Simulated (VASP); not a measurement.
Crystal: ScB2.

```
Sc B
1.0
     0.00000    3.06299    3.06299
     3.06299    0.00000    3.06299
     3.06299    3.06299    0.00000
Sc B
2 4
Direct
  0.25000 0.25000 0.25000
  0.00000 0.00000 0.00000
  0.62500 0.62500 0.62500
  0.12500 0.62500 0.62500
  0.62500 0.12500 0.62500
  0.62500 0.62500 0.12500
```

* Program: VASP 6.6.1
* Task: relaxation of cell and atoms
* Functional: LDA
* Potentials or basis: VASP PAW LDA potentials, release 64 (Sc_sv, B)
* Cutoff: 600 eV
* k mesh: 6 × 6 × 6
* Occupations: fermi-dirac, width 0.1 eV
* Spin: no spin polarisation

At the start: pressure -9.4 GPa; volume 9.58 Å³/atom.

Task: Where does the relaxation end?

Result: Over 3 steps the energy falls by 14.4 meV/atom and the volume is 9.10 Å³/atom (-5.0 %); space group Fd-3m (No. 227, to 0.1 Å) before and after.

The path:
| step | energy change (eV) | largest force (eV/Å) | pressure (GPa) | volume (Å³) |
| --- | --- | --- | --- | --- |
| 1 | 0.0000 | 0.0000 | -9.37 | 57.47 |
| 2 | -0.0523 | 0.0000 | 6.72 | 52.94 |
| 3 | -0.0867 | 0.0000 | -0.03 | 54.63 |

Final structure:
```cif
data_structure
_symmetry_space_group_name_H-M 'P 1'
_symmetry_Int_Tables_number 1
_cell_length_a 4.2590
_cell_length_b 4.2590
_cell_length_c 4.2590
_cell_angle_alpha 60.000
_cell_angle_beta 60.000
_cell_angle_gamma 60.000
_cell_volume 54.63
loop_
_atom_site_label
_atom_site_type_symbol
_atom_site_fract_x
_atom_site_fract_y
_atom_site_fract_z
_atom_site_occupancy
Sc1 Sc 0.25000 0.25000 0.25000 1
Sc2 Sc 0.00000 0.00000 0.00000 1
B1 B 0.62500 0.62500 0.62500 1
B2 B 0.12500 0.62500 0.62500 1
B3 B 0.62500 0.12500 0.62500 1
B4 B 0.62500 0.62500 0.12500 1
```

The LDA cell relaxation behind this (6 atoms in its input) took 84 s on one MPI rank of Intel Xeon 8259CL. Command: `mpirun -np 1 vasp_std > vasp.out`. The host was shared with other jobs, which can slow a run.
